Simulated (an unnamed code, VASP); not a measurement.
# Cross-check of HC28N3 between VASP and the unnamed code, part 2 of 2

One calculation is typed for both programs; each brings its own data sets. How far apart do they land? The cell is taken from a series of runs on this material, whose earlier steps may have relaxed, scaled, displaced or heated it; both programs get it as it stands.

VASP 6.6.1 and the unnamed code.

So far. Step 2 (VASP: single point, HSE06): The run ends at a pressure of -7.56 GPa, with forces up to 5.0 eV/Å.

## (3) the unnamed code: single point, HSE06

Level of this step: the unnamed code beside VASP: Kohn-Sham DFT, plane waves, HSE06 (unnamed code).

The unnamed code runs on its default PAW (the set named soft_2) files.

The same cell, functional, mesh and smearing now go to the unnamed code.

input.yaml

```yaml
crystal:
  lattice:
    - [-3.57158176, 3.57158176, 3.57158176]
    - [3.57158176, -3.57158176, 3.57158176]
    - [3.57158176, 3.57158176, -3.57158176]
  atoms:
    - { symbol: C, position: [-0.000656012, -0.000241898, 0.498930435] }
    - { symbol: C, position: [0.00091255, 0.258063596, 0.257368693] }
    - { symbol: C, position: [-0.000655957, 0.49962734, -0.000936853] }
    - { symbol: C, position: [0.001958218, 0.755061677, 0.754365519] }
    - { symbol: C, position: [0.257649733, 0.00132381, 0.257368312] }
    - { symbol: C, position: [0.257649347, 0.258062807, 0.000629701] }
    - { symbol: C, position: [0.242484357, 0.498790418, 0.740879842] }
    - { symbol: C, position: [0.242484048, 0.741574091, 0.498095391] }
    - { symbol: C, position: [0.499212864, -0.000240982, -0.000936503] }
    - { symbol: C, position: [0.498375892, 0.242895449, 0.740877451] }
    - { symbol: C, position: [0.498376537, 0.741574484, 0.242201518] }
    - { symbol: C, position: [0.754649501, 0.002371946, 0.754367765] }
    - { symbol: C, position: [0.741160871, 0.242896299, 0.498094346] }
    - { symbol: C, position: [0.741159901, 0.498790149, 0.242200858] }
    - { symbol: C, position: [0.75464677, 0.755060693, 0.001673584] }
    - { symbol: C, position: [0.005740808, 0.00615312, 0.256286661] }
    - { symbol: C, position: [0.005742556, 0.256984822, 0.00546035] }
    - { symbol: C, position: [-0.005420249, 0.499382259, 0.749963105] }
    - { symbol: C, position: [-0.005420908, 0.750658314, 0.498685942] }
    - { symbol: C, position: [0.256569281, 0.006154195, 0.005460167] }
    - { symbol: C, position: [0.248142538, 0.248555289, 0.740971867] }
    - { symbol: "N", position: [0.223848526, 0.499613952, 0.498919559] }
    - { symbol: C, position: [0.248143831, 0.741667954, 0.24786157] }
    - { symbol: C, position: [0.498969182, -0.005006184, 0.749963464] }
    - { symbol: "N", position: [0.499198944, 0.224262231, 0.49891675] }
    - { symbol: "N", position: [0.499198456, 0.499613436, 0.223565586] }
    - { symbol: C, position: [0.498968682, 0.75065882, -0.005702793] }
    - { symbol: C, position: [0.75024485, -0.005006297, 0.498687837] }
    - { symbol: C, position: [0.741255073, 0.248556444, 0.247860873] }
    - { symbol: C, position: [0.750243375, 0.499381466, -0.005702946] }
    - { symbol: C, position: [0.770101694, 0.770513968, 0.76981777] }
    - { symbol: H, position: [0.534356347, 0.534774445, 0.534067119] }
basis:
  ecutwfc: 420
  xc_grid: 2
hamiltonian:
  xc: hse06
kpoints:
  mp_grid: { grid: [1, 1, 1] }
scf:
  occupations: { method: fermi_dirac, width: 0.01 }
  max_iter: 120
output:
  forces: true
checkpoint:
  read: "../relax.run"
```

The run is started by

```bash
> dft run input.yaml --threads 2 --pin off --max-ram 3768MiB --backend cpu --events-out ev --progress --plain --runs-dir out
```

Numbers of over 12 decimals in the logs are rounded to 6 here.

The program printed:

```text
Warning: the atoms were moved onto the symmetric positions of the space group found under crystal.symmetry.tolerance 1.0e-5 (fractional; no operation is sought that the atoms, as they stand in a round, miss by more than twice it, and no atom is moved by as much as it), and the run uses the moved positions. Before a round's move an operation carried an atom to 1.17e-4 Å from where it should land, the largest such dist [...]
Warning: checkpoint.read: the run can stay near the saved state's solution: 15 site(s) moved relative to the saved geometry (max |Δs| = 5.908e-2 fractional); the SCF starts from the saved state under `checkpoint.density_extrapolation: transplant`, in force with no word given; its orbitals are not used off its sites. A run without `checkpoint.read` takes nothing of the state. A lower free energy from it at the same positions (and U, V and field ramp, if any) shows a solution that this start missed, and an equal or higher one rules none out (checkpoint.read, Limitations, in the input reference)
[...]
PAW one-centre angular grid: N, 110 points (default); XC on 64 Gauss nodes
PAW one-centre angular grid: H, 110 points (default); XC on 64 Gauss nodes
Initial density: read from a saved state, or passed on in memory by an earlier SCF of this step, an earlier step, the calling program or the single point that the run made first, carried with its atoms to this geometry
Initial wavefunctions: pseudopotential atomic-orbital guess
Functional: x = pbe(κ = 0.804, μ = 0.219515), c = pbe(β = 0.066725), warm-up for x = pbe(κ = 0.804, μ = 0.219515) + 0.25 (exact − pbe) at short range (hse, ω = 0.207870 Å⁻¹), c = pbe(β = 0.066725); HSE06 as pw.x's `hse` composes it (authors' and Libxc's form: `xc: wpbeh`)
iter 1 solved again at ethr=2.82e-4 eV; its pass at ethr=1.00e-1 eV (dr2=3.61e-1 eV) is discarded
SCF iter   1: F=—  HF=-8181.300678 eV  |F-HF|=—  |Δ(HF+E_count)|=         —  Δρ=1.92e-2  dr2=3.64e-1  ethr=2.82e-4  ⟨swp⟩=18.0  Hψ=576  notcnv=0
preconditioner: auto → none  [insulator: Δε(μ)=3.087 eV  Ē_g=16.808 eV  σ=0.010 eV  W_gap=1.00  n_scr=54 (ndim 8)  ℏωp=31.1 eV  f_vac=0.000  D(μ)=0.00/eV (n_scr^D=0)]
SCF iter   2: F=—  HF=-8181.234986 eV  |F-HF|=—  |Δ(HF+E_count)|=   6.57e-2  Δρ=8.84e-3  dr2=7.38e-2  ethr=2.82e-4  ⟨swp⟩=5.0  Hψ=258  notcnv=0
SCF iter   3: F=—  HF=-8181.233719 eV  |F-HF|=—  |Δ(HF+E_count)|=   1.27e-3  Δρ=4.06e-3  dr2=2.67e-2  ethr=5.77e-5  ⟨swp⟩=5.0  Hψ=279  notcnv=0
iter 4 solved again at ethr=1.07e-6 eV; its pass at ethr=2.09e-5 eV (dr2=1.37e-3 eV) is discarded
SCF iter   4: F=—  HF=-8181.230108 eV  |F-HF|=—  |Δ(HF+E_count)|=   3.61e-3  Δρ=1.10e-3  dr2=1.39e-3  ethr=1.07e-6  ⟨swp⟩=2.0  Hψ=433  notcnv=0
SCF iter   5: F=-8181.230091 eV  HF=-8181.230116 eV  |F-HF|=2.50e-5  |Δ(HF+E_count)|=   7.95e-6  Δρ=3.30e-4  dr2=1.15e-4  ethr=1.07e-6  ⟨swp⟩=4.0  Hψ=198  notcnv=0
SCF 1 stopped early in 5 iterations: F = -8181.230091 eV  dr2 = 1.15e-4
  greatest PAW one-centre occupation: 0.774 electrons in one spin orbital (limit 2), on the N atom at site 25 (counted from 0), in its partial waves of l = 0
Initial density: handed on by an earlier stage of this run
Initial wavefunctions: those handed on with the density
Functional: x = pbe(κ = 0.804, μ = 0.219515) + 0.25 (exact − pbe) at short range (hse, ω = 0.207870 Å⁻¹), c = pbe(β = 0.066725); HSE06 as pw.x's `hse` composes it (authors' and Libxc's form: `xc: wpbeh`)
Exchange kernel: α = 0.2500, screened, ω = 0.2079 Å⁻¹, Wigner–Seitz truncation, v(0) = 558.9497 eV·Å³, q-mesh 1×1×1, nearest image of the exchange supercell L = 6.19 Å, pair-density grid 36×36×36, without the augmentation charges, whose exchange is taken in its separable form (the finest that the files' search goes to)
Frozen-core exchange: fock
SCF iter   1: F=—  HF=-8183.019682 eV  |F-HF|=—  |Δ(HF+E_count)|=         —  Δρ=1.06e-2  dr2=9.46e-2  ethr=9.00e-7  ⟨swp⟩=9.0  Hψ=544  notcnv=0
preconditioner: auto → none  [insulator: Δε(μ)=4.637 eV  Ē_g=19.242 eV  σ=0.010 eV  W_gap=1.00  n_scr=54 (ndim 8)  ℏωp=31.1 eV  f_vac=0.000  D(μ)=0.00/eV (n_scr^D=0)]
SCF iter   2: F=—  HF=-8182.979560 eV  |F-HF|=—  |Δ(HF+E_count)|=   4.01e-2  Δρ=3.55e-3  dr2=1.10e-2  ethr=9.00e-7  ⟨swp⟩=4.0  Hψ=355  notcnv=0
SCF iter   3: F=—  HF=-8183.012387 eV  |F-HF|=—  |Δ(HF+E_count)|=   3.28e-2  Δρ=1.30e-3  dr2=2.61e-3  ethr=9.00e-7  ⟨swp⟩=5.0  Hψ=344  notcnv=0
SCF iter   4: F=—  HF=-8183.011747 eV  |F-HF|=—  |Δ(HF+E_count)|=   6.40e-4  Δρ=3.78e-4  dr2=5.47e-4  ethr=9.00e-7  ⟨swp⟩=4.0  Hψ=271  notcnv=0
SCF iter   5: F=—  HF=-8183.011590 eV  |F-HF|=—  |Δ(HF+E_count)|=   1.57e-4  Δρ=1.28e-4  dr2=5.12e-5  ethr=3.99e-7  ⟨swp⟩=4.0  Hψ=188  notcnv=0
SCF iter   6: F=—  HF=-8183.012039 eV  |F-HF|=—  |Δ(HF+E_count)|=   4.49e-4  Δρ=1.52e-4  dr2=3.26e-5  ethr=8.60e-9  ⟨swp⟩=5.0  Hψ=305  notcnv=0
SCF iter   7: F=-8183.012027 eV  HF=-8183.012027 eV  |F-HF|=3.45e-7  |Δ(HF+E_count)|=   1.13e-5  Δρ=2.18e-5  dr2=1.11e-6  ethr=8.60e-9  ⟨swp⟩=3.0  Hψ=210  notcnv=0
SCF 2 stopped early in 7 iterations: F = -8183.012027 eV  dr2 = 1.11e-6
  Residual-converged pass: ⟨swp⟩=4.0  Hψ=219  notcnv=0  max |occ|·‖R‖ = 5.7e-6 eV (tolerance 6.7e-6 eV)  dr2=1.10e-6  dr2_onsite=1.12e-8  max |Δocc| = 0.0e0
  greatest PAW one-centre occupation: 0.777 electrons in one spin orbital (limit 2), on the N atom at site 21 (counted from 0), in its partial waves of l = 0
hybrid outer 1: dexx = +3.884e-2 eV, tail = 1.43e-5 eV
Exchange kernel: α = 0.2500, screened, ω = 0.2079 Å⁻¹, Wigner–Seitz truncation, v(0) = 558.9497 eV·Å³, q-mesh 1×1×1, nearest image of the exchange supercell L = 6.19 Å, pair-density grid 36×36×36, without the augmentation charges, whose exchange is taken in its separable form (the finest that the files' search goes to)
Frozen-core exchange: fock
SCF iter   1: F=—  HF=-8183.011714 eV  |F-HF|=—  |Δ(HF+E_count)|=         —  Δρ=2.54e-5  dr2=6.32e-7  ethr=5.59e-8  ⟨swp⟩=5.0  Hψ=270  notcnv=0
preconditioner: auto → none  [insulator: Δε(μ)=4.653 eV  Ē_g=19.252 eV  σ=0.010 eV  W_gap=1.00  n_scr=54 (ndim 8)  ℏωp=31.1 eV  f_vac=0.000  D(μ)=0.00/eV (n_scr^D=0)]
SCF iter   2: F=—  HF=-8183.011714 eV  |F-HF|=—  |Δ(HF+E_count)|=   1.43e-7  Δρ=8.59e-6  dr2=7.33e-8  ethr=3.98e-10  ⟨swp⟩=3.0  Hψ=208  notcnv=0
SCF iter   3: F=-8183.011714 eV  HF=-8183.011714 eV  |F-HF|=8.52e-9  |Δ(HF+E_count)|=   2.62e-7  Δρ=5.34e-6  dr2=1.78e-8  ethr=3.33e-11  ⟨swp⟩=4.0  Hψ=277  notcnv=0
SCF 3 converged in 3 iterations: F = -8183.011714 eV  dr2 = 1.78e-8
  Residual-converged pass: ⟨swp⟩=3.0  Hψ=162  notcnv=0  max |occ|·‖R‖ = 1.6e-6 eV (tolerance 1.8e-6 eV)  dr2=1.78e-8  dr2_onsite=1.01e-9  max |Δocc| = 0.0e0
hybrid outer 2: dexx = +3.265e-7 eV, tail = 3.82e-8 eV, Δε = 7.99e-4 eV (about 4.66e-5 eV left of the loop's levels), ΔF = 1.54e-3 eV/Å (tail 2.63e-4)
hybrid SCF converged: 2 outer / 10 inner (+5 warm-up), last move |dexx| = 3.27e-7 eV, tail = 3.82e-8 eV
Stability not checked: this state was not tested for a lower state beside it, because the functional holds exact exchange (a hybrid, or Hartree-Fock), whose exchange loop this test does not read (fock_operator; see scf.lower_state_search)
Free energy (F): -8183.011714 eV
Frozen-core exchange: fock
Harris-Foulkes:  -8183.011714 eV  (|F-HF|=8.52e-9)
Internal energy: -8183.011714 eV  (E = F + TS)
E sigma→0 (E₀):  -8183.011714 eV
Fermi energy:    15.283836 eV
--- Per-component energies (eV) ---
  E_band       = 289.316751
  E_kinetic    = 2995.598876
  E_local      = -2314.113276  (includes V_loc(G=0)·N_el)
  E_nonlocal   = 863.646679
  E_hartree    = 553.267374
  E_xc         = -1253.965204
  E_vxc        = -1545.497672  (∫ρ·V_xc dr)
  E_exx        = -298.691587  (= α·E_x^exact, valence–valence)
  E_paw        = -3157.699515  (= ΣΔE_a)
  E_vpaw       = -219.469047  (= ΣTr[D̂ρ^β])
  E_aug_tail   = -0.000282  (compensation charges beyond the density's cutoff)
  E_ewald      = -5570.506230
  E_core_change = -0.548551  (= ΣΔE_core)
  E_smearing   = -0.000000  (= −TS)
  E_closure    = 0.000000  (closes the sum)
  Σ components = -8183.011714   (vs F -8183.011714, Δ=0.00e0)
--- Forces (eV/Å), atoms counted from 1 ---
  atom   1  C      0.01493068     0.01493068     0.06793326
  atom   2  C     -0.09240298    -0.13696592    -0.13696592
  atom   3  C      0.01493068     0.06793326     0.01493068
  atom   4  C      0.24588878    -0.16035195    -0.16035195
  atom   5  C     -0.13696592    -0.09240298    -0.13696592
  atom   6  C     -0.13696592    -0.13696592    -0.09240298
  atom   7  C      0.02929615     0.08327534    -0.04657621
  atom   8  C      0.02929615    -0.04657621     0.08327534
  atom   9  C      0.06793326     0.01493068     0.01493068
  atom  10  C      0.08327534     0.02929615    -0.04657621
  atom  11  C      0.08327534    -0.04657621     0.02929615
  atom  12  C     -0.16035195     0.24588878    -0.16035195
  atom  13  C     -0.04657621     0.02929615     0.08327534
  atom  14  C     -0.04657621     0.08327534     0.02929615
  atom  15  C     -0.16035195    -0.16035195     0.24588878
  atom  16  C      0.24237869     0.24237869    -0.03066795
  atom  17  C      0.24237869    -0.03066795     0.24237869
  atom  18  C      0.03902936    -0.08549777     0.00971732
  atom  19  C      0.03902936     0.00971732    -0.08549777
  atom  20  C     -0.03066795     0.24237869     0.24237869
  atom  21  C      0.00428893     0.00428893    -0.00100430
  atom  22  N     -0.15888753    -0.02369176    -0.02369176
  atom  23  C      0.00428893    -0.00100430     0.00428893
  atom  24  C     -0.08549777     0.03902936     0.00971732
  atom  25  N     -0.02369176    -0.15888753    -0.02369176
  atom  26  N     -0.02369176    -0.02369176    -0.15888753
  atom  27  C     -0.08549777     0.00971732     0.03902936
  atom  28  C      0.00971732     0.03902936    -0.08549777
  atom  29  C     -0.00100430     0.00428893     0.00428893
  atom  30  C      0.00971732    -0.08549777     0.03902936
  atom  31  C     -2.85297857    -2.85297857    -2.85297857
  atom  32  H      2.88239178     2.88239178     2.88239178
  max |Σ_I F_I| component: 6.18e-5 eV/Å
--- Band table (eV) ---
  k-point 0: bands = ["-11.9001", "-9.3759", "-9.3759", "-7.5758", "-6.7536", "-6.7536", "-6.6924", "-6.6311", "-6.6311", "-6.4592", "-6.2983", "-6.2983", "-5.3093", "-2.6234", "-2.6234", "-2.2184", "-2.2184", "-1.9010", "-0.6893", "1.6250", "1.6606", "1.6606", "1.7857", "2.0288", "2.0288", "2.3023", "2.3023", "2.3153", "2.6343", "2.6343", "3.1758", "3.1758", "3.3183", "3.4544", "3.5690", "3.5690", "3.8449", "3.9087" [...]
  guard bands above this table: 30 of the run's 96 bands. The solve was not asked for them (output.publish_guard_bands: true or output.eigenvalues: true publishes all)
```

Elapsed: 10 s, on 2 threads of Arm Neoverse V1, shared host; peak memory 0.53 GiB.

In the SCF lines HF is the Harris–Foulkes energy and dr2 the Hartree energy of the density residual, in eV; the loop may stop once dr2 is under the threshold and the program's other checks hold. Hψ counts applications of the Hamiltonian.

## (4) Side by side

Known differences besides the potentials themselves: exact exchange at q = 0 is treated differently, which shows on coarse meshes; VASP keeps PBE cores, the unnamed code makes them for the functional; the cutoff is 420 eV in the unnamed code and 520 eV in VASP (PREC = Accurate, projectors in real space); VASP takes a coarser grid for exact exchange (PRECFOCK = Fast). Total energies have different zeros and are not compared.

Both answers:

```csv
quantity,unnamed code,VASP,difference
gap on the k mesh (eV),4.653,4.775,-0.122
```

Forces on 9 of the 32 atoms, those with the largest forces and the largest differences (eV/Å; atoms numbered as in POSCAR):

```csv
atom,"unnamed code x, y, z","VASP x, y, z"
C4,"0.246, -0.160, -0.160","0.243, -0.160, -0.160"
C15,"-0.160, -0.160, 0.246","-0.162, -0.162, 0.244"
C16,"0.242, 0.242, -0.031","0.243, 0.243, -0.014"
C17,"0.242, -0.031, 0.242","0.243, -0.012, 0.244"
C20,"-0.031, 0.242, 0.242","-0.012, 0.243, 0.244"
C28,"-2.853, -2.853, -2.853","-2.861, -2.861, -2.856"
N30,"-0.024, -0.159, -0.024","0.001, -0.172, 0.001"
N31,"-0.024, -0.024, -0.159","0.001, 0.001, -0.172"
H32,"2.882, 2.882, 2.882","2.856, 2.856, 2.855"
```

The forces differ by 14 meV/Å r.m.s., which is 2.0 % of the r.m.s. force of 0.723 eV/Å (both taken over all components). A gap on the mesh is an upper bound, since the band edges may lie between its points.

## (5) Outcome

| Property | Result |
| --- | --- |
| difference in gap on the k mesh (single point, HSE06) | -0.12 eV |
| r.m.s. force difference (single point, HSE06) | 2.0 % of the r.m.s. force |

The difference in gap on the k mesh is -0.12 eV (single point, HSE06), beyond the 0.08 eV picked in this series as the mark of a large difference. What causes the difference of the single point, HSE06 pair stays open here. Such differences can come from data sets, numerical settings and the points named under the comparisons, not from the functional's error against experiment.

[Lines on the potential files, build, host, timing and source positions are cut from VASP's logs without a mark.]

[Logs are printed without paths, hosts, clocks, repeated set-up lines and the standing remarks that a program may print on its own settings, such as how far it seeks lower states.]

[Hosts, paths, dates, database ids (printed as entryN), source tags and the programs' standing remarks are cut or masked in the printed files.]

[VASP runs that did not converge can be left out without a line of their own.]
